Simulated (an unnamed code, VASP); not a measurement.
# CoO: VASP beside the unnamed code

Aim: how closely do two programs agree when they are given the same cell, functional and k mesh? The cell is taken from a series of VASP runs on this material, whose earlier steps may have relaxed, scaled or displaced it; both programs get it as it stands.

Program: the unnamed code. Level of theory: plane waves, with VASP 6.6.1 beside it; relaxation of cell and atoms at r2SCAN with rVV10, DFT+U. Results are calculated unless marked as measured.

In doubt: on Fe and Co compounds r2SCAN can change the orbital order between nearby geometries, unless the shell is half filled, which bears on forces and vibrations.

## (1) The starting structure

Symmetry: Fm-3m, No. 225, cubic system. Conventional cell: a = 4.194 Å, b = 4.194 Å, c = 4.194 Å, α = 90.00°, β = 90.00°, γ = 90.00°. Co has 6 O at 2.10 Å nearest. Nearest to O lie 6 Co at 2.10 Å. Farther neighbours and most contacts between anions are not listed.

As a file:

```cif
data_structure
_symmetry_space_group_name_H-M 'P 1'
_symmetry_Int_Tables_number 1
_cell_length_a 2.9658
_cell_length_b 2.9658
_cell_length_c 2.9658
_cell_angle_alpha 60.000
_cell_angle_beta 60.000
_cell_angle_gamma 60.000
_cell_volume 18.45
loop_
_atom_site_label
_atom_site_type_symbol
_atom_site_fract_x
_atom_site_fract_y
_atom_site_fract_z
_atom_site_occupancy
Co1 Co 0.00000 0.00000 0.00000 1
O2 O 0.50000 0.50000 0.50000 1
```

## (2) VASP: relaxation of cell and atoms, r2SCAN with rVV10, DFT+U

The relaxed volume is the usual yardstick between codes: its relative difference is about their pressure difference at one cell divided by the bulk modulus.

Lines of VASP's logs that name or quote its potential files are left out.

INCAR reads:

```
SYSTEM = CoO
PREC = Accurate
ENCUT = 520
EDIFF = 1E-07
NELM = 100
ISMEAR = 1
SIGMA = 0.15
LREAL = .FALSE.
ALGO = Normal
METAGGA = R2SCAN
LUSE_VDW = .TRUE.
IVDW_NL = 2
BPARAM = 11.95
CPARAM = 0.0093
LASPH = .TRUE.
NBANDS = 14
ISPIN = 2
MAGMOM = 2 0
LDAU = .TRUE.
LDAUTYPE = 2
LDAUL = 2 -1
LDAUU = 3.32 0
LDAUJ = 0 0
LDAUPRINT = 1
LMAXMIX = 4
LORBIT = 11
LWAVE = .FALSE.
LCHARG = .FALSE.
KPAR = 2
IBRION = 2
NSW = 50
ISIF = 3
EDIFFG = -0.002
```

POSCAR reads:

```
CoO
1.0
    0.0000000000      2.0971297288      2.0971297288
    2.0971297288      0.0000000000      2.0971297288
    2.0971297288      2.0971297288      0.0000000000
Co O
1 1
Direct
    0.0000000000      0.0000000000      0.0000000000
    0.5000000000      0.5000000000      0.5000000000
```

KPOINTS reads:

```
Automatic mesh
0
Gamma
14 14 14
0 0 0
```

The projector-augmented-wave data sets are Co and O (PBE family, release 64).

Started as:

```bash
$ mpirun -np 2 vasp_std
```

Numbers of over 12 decimals in the logs are rounded to 6 here.

What it wrote:

```text
[banner, memory and clock lines left out]
running    2 mpi-ranks, on    1 nodes
 distrk:  each k-point on    1 cores,    2 groups
 distr:  one band on    1 cores,    1 groups

 POSCAR found type information on POSCAR CoO
 POSCAR found :  2 types and       2 ions
|                                                                             |
|               ----> ADVICE to this user running VASP <----                  |
|                                                                             |
|     You have switched on vdW-DFT.                                           |
|     This routine was written and supplied by Jiri Klimes. We recommend      |
|     that you carefully read and cite the following publications:            |
|       J. Klimes, D.R. Bowler, A. Michelides                                 |
|          J. Phys.: Cond Matt. 22 022201 (2010)                              |
|       J. Klimes, D.R. Bowler, A. Michelides                                 |
|          Phys. Rev. B. 83, 195131 (2011)                                    |
|     and references therein.                                                 |
|                                                                             |

|                                                                             |
|               ----> ADVICE to this user running VASP <----                  |
|                                                                             |
|     You enforced a specific xc type in the INCAR file but a different       |
|     [... a line on the potential file left out ...]
|     I HOPE YOU KNOW WHAT YOU ARE DOING!                                     |
|                                                                             |

 LDA part: xc-table for (None), standard interpolation
 POSCAR, INCAR and KPOINTS ok, starting setup
 FFT: planning ... GRIDC
 FFT: planning ... GRID_SOFT
 FFT: planning ... GRID
 WAVECAR not read
 entering main loop
       N       E                     dE             d eps       ncg     rms          rms(c)
Total rVV10 correction in eV:      0.3514490    16.5617763
Total rVV10 correction in eV:      0.3514490    16.5617763
DAV:   1     0.747871208736E+02    0.74787E+02   -0.72015E+03  5888   0.128E+03
DAV:   2    -0.186111382460E+02   -0.93398E+02   -0.81566E+02  6610   0.265E+02
DAV:   3    -0.237426514913E+02   -0.51315E+01   -0.50614E+01  6382   0.716E+01
DAV:   4    -0.238066831211E+02   -0.64032E-01   -0.64005E-01  7124   0.753E+00
DAV:   5    -0.238083633675E+02   -0.16802E-02   -0.16802E-02  6766   0.119E+00    0.185E+01
Total rVV10 correction in eV:      0.3507178    16.5617762
Total rVV10 correction in eV:      0.3507178    16.5617762
DAV:   6    -0.189842921078E+02    0.48241E+01   -0.22252E+01  6336   0.945E+01    0.223E+01
Total rVV10 correction in eV:      0.3554979    16.5617760
Total rVV10 correction in eV:      0.3554979    16.5617760
DAV:   7    -0.189348633560E+02    0.49429E-01   -0.20730E+00  6588   0.383E+01    0.107E+01
Total rVV10 correction in eV:      0.3583150    16.5617760
Total rVV10 correction in eV:      0.3583150    16.5617760
DAV:   8    -0.190023146973E+02   -0.67451E-01   -0.27440E-01  6968   0.745E+00    0.556E+00
Total rVV10 correction in eV:      0.3630763    16.5617760
Total rVV10 correction in eV:      0.3630763    16.5617760
DAV:   9    -0.190464719406E+02   -0.44157E-01   -0.54057E-02  7978   0.323E+00    0.562E-01
Total rVV10 correction in eV:      0.3626396    16.5617760
Total rVV10 correction in eV:      0.3626396    16.5617760
DAV:  10    -0.190476075755E+02   -0.11356E-02   -0.20434E-02  6732   0.235E+00    0.222E-01
Total rVV10 correction in eV:      0.3623748    16.5617760
Total rVV10 correction in eV:      0.3623748    16.5617760
DAV:  11    -0.190479577076E+02   -0.35013E-03   -0.26963E-03  7814   0.770E-01    0.852E-02
Total rVV10 correction in eV:      0.3625044    16.5617760
Total rVV10 correction in eV:      0.3625044    16.5617760
DAV:  12    -0.190480780934E+02   -0.12039E-03   -0.19118E-04  6274   0.192E-01    0.394E-02
Total rVV10 correction in eV:      0.3625823    16.5617760
Total rVV10 correction in eV:      0.3625823    16.5617760
DAV:  13    -0.190481065551E+02   -0.28462E-04   -0.33416E-05  6656   0.621E-02    0.272E-02
Total rVV10 correction in eV:      0.3626509    16.5617760
Total rVV10 correction in eV:      0.3626509    16.5617760
DAV:  14    -0.190481267709E+02   -0.20216E-04   -0.21657E-05  7220   0.746E-02    0.593E-03
Total rVV10 correction in eV:      0.3626460    16.5617760
Total rVV10 correction in eV:      0.3626460    16.5617760
DAV:  15    -0.190481272355E+02   -0.46456E-06   -0.12162E-06  6274   0.123E-02    0.158E-03
Total rVV10 correction in eV:      0.3626461    16.5617760
Total rVV10 correction in eV:      0.3626461    16.5617760
DAV:  16    -0.190481271834E+02    0.52073E-07   -0.53455E-08  3362   0.227E-03
Total rVV10 correction in eV:      0.3626504    16.5617760
Total rVV10 correction in eV:      0.3626504    16.5617760
Total rVV10 correction in eV:      0.3626493    16.5617760
Total rVV10 correction in eV:      0.3626493    16.5617760
   1 F= -.19048127E+02 E0= -.19045939E+02  d E =-.190481E+02  mag=     3.0000
 curvature:   0.00 expect dE= 0.000E+00 dE for cont linesearch  0.000E+00
 trial: gam= 0.00000 g(F)=  0.000E+00 g(S)=  0.194E-05 ort = 0.000E+00 (trialstep = 0.100E+01)
 search vector abs. value=  0.194E-05
 bond charge predicted
       N       E                     dE             d eps       ncg     rms          rms(c)
Total rVV10 correction in eV:      0.3626519    16.5617760
Total rVV10 correction in eV:      0.3626519    16.5617760
DAV:   1    -0.190481416876E+02   -0.14452E-04   -0.24098E-04  6352   0.260E-01    0.284E-02
Total rVV10 correction in eV:      0.3627242    16.5617760
Total rVV10 correction in eV:      0.3627242    16.5617760
DAV:   2    -0.190481322218E+02    0.94658E-05   -0.24701E-05  6814   0.956E-02    0.174E-02
Total rVV10 correction in eV:      0.3627351    16.5617760
Total rVV10 correction in eV:      0.3627351    16.5617760
DAV:   3    -0.190481303848E+02    0.18370E-05   -0.24296E-06  6246   0.207E-02    0.118E-02
Total rVV10 correction in eV:      0.3627344    16.5617760
Total rVV10 correction in eV:      0.3627344    16.5617760
DAV:   4    -0.190481297557E+02    0.62911E-06   -0.17767E-07  4904   0.770E-03    0.392E-03
Total rVV10 correction in eV:      0.3627324    16.5617760
Total rVV10 correction in eV:      0.3627324    16.5617760
DAV:   5    -0.190481298908E+02   -0.13512E-06   -0.58645E-08  3086   0.301E-03    0.669E-04
Total rVV10 correction in eV:      0.3627316    16.5617760
Total rVV10 correction in eV:      0.3627316    16.5617760
DAV:   6    -0.190481294376E+02    0.45320E-06   -0.17296E-08  2984   0.140E-03    0.431E-04
Total rVV10 correction in eV:      0.3627314    16.5617760
Total rVV10 correction in eV:      0.3627314    16.5617760
DAV:   7    -0.190481296464E+02   -0.20871E-06   -0.16325E-09  2990   0.504E-04    0.247E-04
Total rVV10 correction in eV:      0.3627310    16.5617760
Total rVV10 correction in eV:      0.3627310    16.5617760
DAV:   8    -0.190481296631E+02   -0.16749E-07   -0.51965E-10  2984   0.273E-04
Total rVV10 correction in eV:      0.3627308    16.5617760
Total rVV10 correction in eV:      0.3627308    16.5617760
Total rVV10 correction in eV:      0.3627309    16.5617760
Total rVV10 correction in eV:      0.3627309    16.5617760
   2 F= -.19048130E+02 E0= -.19045935E+02  d E =-.247970E-05  mag=     3.0000
 trial-energy change:   -0.000002  1 .order   -0.000000   -0.000002    0.000002
 step:   0.8960(harm=  0.5343)  dis= 0.00000  next Energy=   -19.048130 (dE=-0.257E-05)
 bond charge predicted
       N       E                     dE             d eps       ncg     rms          rms(c)
Total rVV10 correction in eV:      0.3627307    16.5617760
Total rVV10 correction in eV:      0.3627307    16.5617760
DAV:   1    -0.190481300286E+02   -0.38223E-06   -0.26023E-06  6346   0.271E-02    0.296E-03
Total rVV10 correction in eV:      0.3627231    16.5617760
Total rVV10 correction in eV:      0.3627231    16.5617760
DAV:   2    -0.190481294695E+02    0.55908E-06   -0.26374E-07  5192   0.990E-03    0.188E-03
Total rVV10 correction in eV:      0.3627220    16.5617760
Total rVV10 correction in eV:      0.3627220    16.5617760
DAV:   3    -0.190481296027E+02   -0.13322E-06   -0.27132E-08  3020   0.218E-03    0.124E-03
Total rVV10 correction in eV:      0.3627221    16.5617760
Total rVV10 correction in eV:      0.3627221    16.5617760
DAV:   4    -0.190481296479E+02   -0.45223E-07   -0.44957E-09  2978   0.115E-03
Total rVV10 correction in eV:      0.3627224    16.5617760
Total rVV10 correction in eV:      0.3627224    16.5617760
Total rVV10 correction in eV:      0.3627223    16.5617760
Total rVV10 correction in eV:      0.3627223    16.5617760
   3 F= -.19048130E+02 E0= -.19045936E+02  d E =-.246454E-05  mag=     3.0000
 curvature:  -0.11 expect dE=-0.743E-07 dE for cont linesearch -0.743E-07
 trial: gam= 0.00000 g(F)=  0.479E-60 g(S)=  0.701E-06 ort =-0.117E-05 (trialstep = 0.979E+00)
 search vector abs. value=  0.701E-06
 reached required accuracy - stopping structural energy minimisation
```

Parts of OUTCAR (step 2):

```text
ion  position               nearest neighbor table
   1  0.000  0.000  0.000-   2 2.10   2 2.10   2 2.10   2 2.10   2 2.10   2 2.10
   2  0.500  0.500  0.500-   1 2.10   1 2.10   1 2.10   1 2.10   1 2.10   1 2.10

  LATTYP: Found a face centered cubic cell.
 ALAT       =     4.1942594576

 Subroutine GETGRP returns: Found 48 space group operations
 (whereof 48 operations were pure point group operations)

The static configuration has the point symmetry O_h .

 Found    104 irreducible k-points:

   k-points           NKPTS =    104   k-points in BZ     NKDIM =    104   number of bands    NBANDS=     14

   dimension x,y,z NGX =    24 NGY =   24 NGZ =   24
   dimension x,y,z NGXF=    48 NGYF=   48 NGZF=   48

   ENCUT  =  520.0 eV  38.22 Ry    6.18 a.u.   5.51  5.51  5.51*2*pi/ulx,y,z

   NELECT =      15.0000    total number of electrons

 k-points in reciprocal lattice and weights: Automatic mesh
   0.00000000  0.00000000  0.00000000       0.000
   0.07142857  0.00000000  0.00000000       0.003
   0.14285714  0.00000000  0.00000000       0.003
   0.21428571  0.00000000  0.00000000       0.003
   0.28571429  0.00000000  0.00000000       0.003
   0.35714286  0.00000000  0.00000000       0.003
   0.42857143  0.00000000  0.00000000       0.003
   0.50000000  0.00000000  0.00000000       0.001
   0.07142857  0.07142857  0.00000000       0.002
[...]
-0.28571429  0.42857143  0.21428571       0.009
  -0.28571429  0.50000000  0.21428571       0.004

atom =   1  type =  1  l = 2

 onsite density matrix

spin component  1

  0.9716  0.0000 -0.0000 -0.0000 -0.0000
  0.0000  0.9716  0.0000 -0.0000 -0.0000
 -0.0000  0.0000  1.0204 -0.0000  0.0000
 -0.0000 -0.0000 -0.0000  0.9716 -0.0000
 -0.0000 -0.0000  0.0000 -0.0000  1.0204

spin component  2

  0.6570 -0.0000  0.0000  0.0000 -0.0000
 -0.0000  0.6570  0.0000  0.0000  0.0000
  0.0000  0.0000  0.1232  0.0000  0.0000
  0.0000  0.0000  0.0000  0.6570 -0.0000
 -0.0000  0.0000  0.0000 -0.0000  0.1232

 occupancies and eigenvectors

  o =  0.1232  v =  0.0000  0.0000  0.0000  0.0000  0.0000  0.0000 -0.0000  0.0343 -0.0000 -0.9994      0.0000  0.0000  0.0000  0.0000  0.0000  0.0000  0.0000  0.0000  0.0000  0.0000
  o =  0.1232  v =  0.0000  0.0000  0.0000  0.0000  0.0000  0.0000 -0.0000 -0.9994 -0.0000 -0.0343      0.0000  0.0000  0.0000  0.0000  0.0000  0.0000  0.0000  0.0000  0.0000  0.0000
  o =  0.6570  v =  0.0000  0.0000  0.0000  0.0000  0.0000  1.0000  0.0000  0.0000  0.0000  0.0000      0.0000  0.0000  0.0000  0.0000  0.0000  0.0000  0.0000  0.0000  0.0000  0.0000
  o =  0.6570  v =  0.0000  0.0000  0.0000  0.0000  0.0000  0.0000 -0.5617  0.0000 -0.8274  0.0000      0.0000  0.0000  0.0000  0.0000  0.0000  0.0000  0.0000  0.0000  0.0000  0.0000
  o =  0.6570  v =  0.0000  0.0000  0.0000  0.0000  0.0000  0.0000  0.8274  0.0000 -0.5617  0.0000      0.0000  0.0000  0.0000  0.0000  0.0000  0.0000  0.0000  0.0000  0.0000  0.0000
  o =  0.9716  v =  1.0000  0.0000  0.0000  0.0000  0.0000  0.0000  0.0000  0.0000  0.0000  0.0000      0.0000  0.0000  0.0000  0.0000  0.0000  0.0000  0.0000  0.0000  0.0000  0.0000
  o =  0.9716  v =  0.0000  0.4824 -0.0000  0.8760  0.0000  0.0000  0.0000  0.0000  0.0000  0.0000      0.0000  0.0000  0.0000  0.0000  0.0000  0.0000  0.0000  0.0000  0.0000  0.0000
  o =  0.9716  v =  0.0000  0.8760  0.0000 -0.4824  0.0000  0.0000  0.0000  0.0000  0.0000  0.0000      0.0000  0.0000  0.0000  0.0000  0.0000  0.0000  0.0000  0.0000  0.0000  0.0000
  o =  1.0204  v =  0.0000  0.0000 -0.0017  0.0000 -1.0000  0.0000  0.0000  0.0000  0.0000  0.0000      0.0000  0.0000  0.0000  0.0000  0.0000  0.0000  0.0000  0.0000  0.0000  0.0000
  o =  1.0204  v =  0.0000  0.0000  1.0000  0.0000 -0.0017  0.0000  0.0000  0.0000  0.0000  0.0000      0.0000  0.0000  0.0000  0.0000  0.0000  0.0000  0.0000  0.0000  0.0000  0.0000

 average (electrostatic) potential at core
       1 -85.4344       2 -70.9099

 E-fermi :   7.9280

 spin component 1
 k-point     1 :       0.0000    0.0000    0.0000
  band No.  band energies     occupation
    ...
      5       3.1932      1.00000
      6       3.1932      1.00000
      7       5.0800      1.00000
      8       5.0800      1.00000
      9       5.0800      1.00000
     10      10.0899     -0.00000
     11      26.0852      0.00000
     12      26.4065      0.00000
     13      26.4065      0.00000
     14      26.4065      0.00000

 k-point     2 :       0.0714    0.0000    0.0000
  band No.  band energies     occupation
    ...
      5       3.2023      1.00000
      6       3.2023      1.00000
      7       4.8681      1.00000
      8       5.2794      1.00000
      9       5.2794      1.00000
     10      10.4665     -0.00000
     11      24.4228      0.00000
     12      26.3612      0.00000
     13      26.3612      0.00000
     14      27.8614      0.00000

 k-point     3 :       0.1429    0.0000    0.0000
  band No.  band energies     occupation
    ...
      5       3.2726      1.00000
      6       3.2726      1.00000
      7       4.5610      1.00000
      8       5.7347      1.00000
      9       5.7347      1.00000
     10      11.3506      0.00000
     11      22.6834      0.00000
     12      26.0546      0.00000
     13      26.0547      0.00000
     14      28.7642      0.00000

 k-point     4 :       0.2143    0.0000    0.0000
  band No.  band energies     occupation
    ...
      5       3.4021      1.00000
      6       3.4022      1.00000
      7       4.4752      1.00000
      8       6.2563      1.00000
      9       6.2563      1.00000
     10      12.3726      0.00000
     11      21.1500      0.00000
     12      25.2933      0.00000
     13      25.2934      0.00000
     14      29.0271      0.00000

 k-point     5 :       0.2857    0.0000    0.0000
  band No.  band energies     occupation
    ...
      5       3.5568      1.00000
      6       3.5568      1.00000
      7       4.5515      1.00000
      8       6.7408      1.00000
      9       6.7408      1.00000
     10      13.2681      0.00000
     11      19.9541      0.00000
     12      24.3508      0.00000
     13      24.3509      0.00000
     14      29.1108      0.00000

 k-point     6 :       0.3571    0.0000    0.0000
  band No.  band energies     occupation
    ...
      5       3.7015      1.00000
      6       3.7015      1.00000
      7       4.6889      1.00000
      8       7.1287      1.00000
      9       7.1287      1.00000
     10      13.8422      0.00000
     11      19.2210      0.00000
     12      23.5350      0.00000
     13      23.5351      0.00000
     14      29.2276      0.00000

  Total       -0.0031129     -0.0031129     -0.0031129      0.0000000     -0.0000000      0.0000000
  in kB       -0.2702862     -0.2702862     -0.2702862      0.0000000     -0.0000000      0.0000000
  external PRESSURE =      -0.2702862 kB  Pullay stress =       0.0000000 kB

  energy-cutoff  :      520.00
  volume of cell :       18.45
      direct lattice vectors                 reciprocal lattice vectors
     0.000000000  2.097364667  2.097364667    -0.238394404  0.238394404  0.238394404
     2.097364667  0.000000000  2.097364667     0.238394404 -0.238394404  0.238394404
     2.097364667  2.097364667 -0.000000000     0.238394404  0.238394404 -0.238394404

 POSITION                                       TOTAL-FORCE (eV/Angst)
 -----------------------------------------------------------------------------------
      0.00000      0.00000      0.00000         0.000000      0.000000      0.000000
      2.09736      2.09736      2.09736         0.000000     -0.000000     -0.000000
 -----------------------------------------------------------------------------------
    total drift:                                0.000000     -0.000000     -0.000000

  FREE ENERGIE OF THE ION-ELECTRON SYSTEM (eV)
  ---------------------------------------------------
  free  energy   TOTEN  =       -19.0481296479 eV

  energy  without entropy=      -19.0415489822  energy(sigma->0) =      -19.04593609

 reached required accuracy - stopping structural energy minimisation

 total charge
# of ion       s       p       d       tot
------------------------------------------
    1        0.312   0.404   7.148   7.864
    2        1.555   3.510   0.000   5.065
--------------------------------------------------
tot          1.867   3.914   7.148  12.928

 magnetization (x)
# of ion       s       p       d       tot
------------------------------------------
    1        0.025   0.022   2.737   2.785
    2        0.024   0.210   0.000   0.234
--------------------------------------------------
tot          0.049   0.232   2.737   3.018

[... 6 further parts left out ...]
```

(Continued in part 2 of 2.)

[Lines on the potential files, build, host, timing and source positions are cut from VASP's logs without a mark.]

[Logs are printed without paths, hosts, clocks, repeated set-up lines and the standing remarks that a program may print on its own settings, such as how far it seeks lower states.]

[Hosts, paths, dates, database ids (printed as entryN), source tags and the programs' standing remarks are cut or masked in the printed files.]
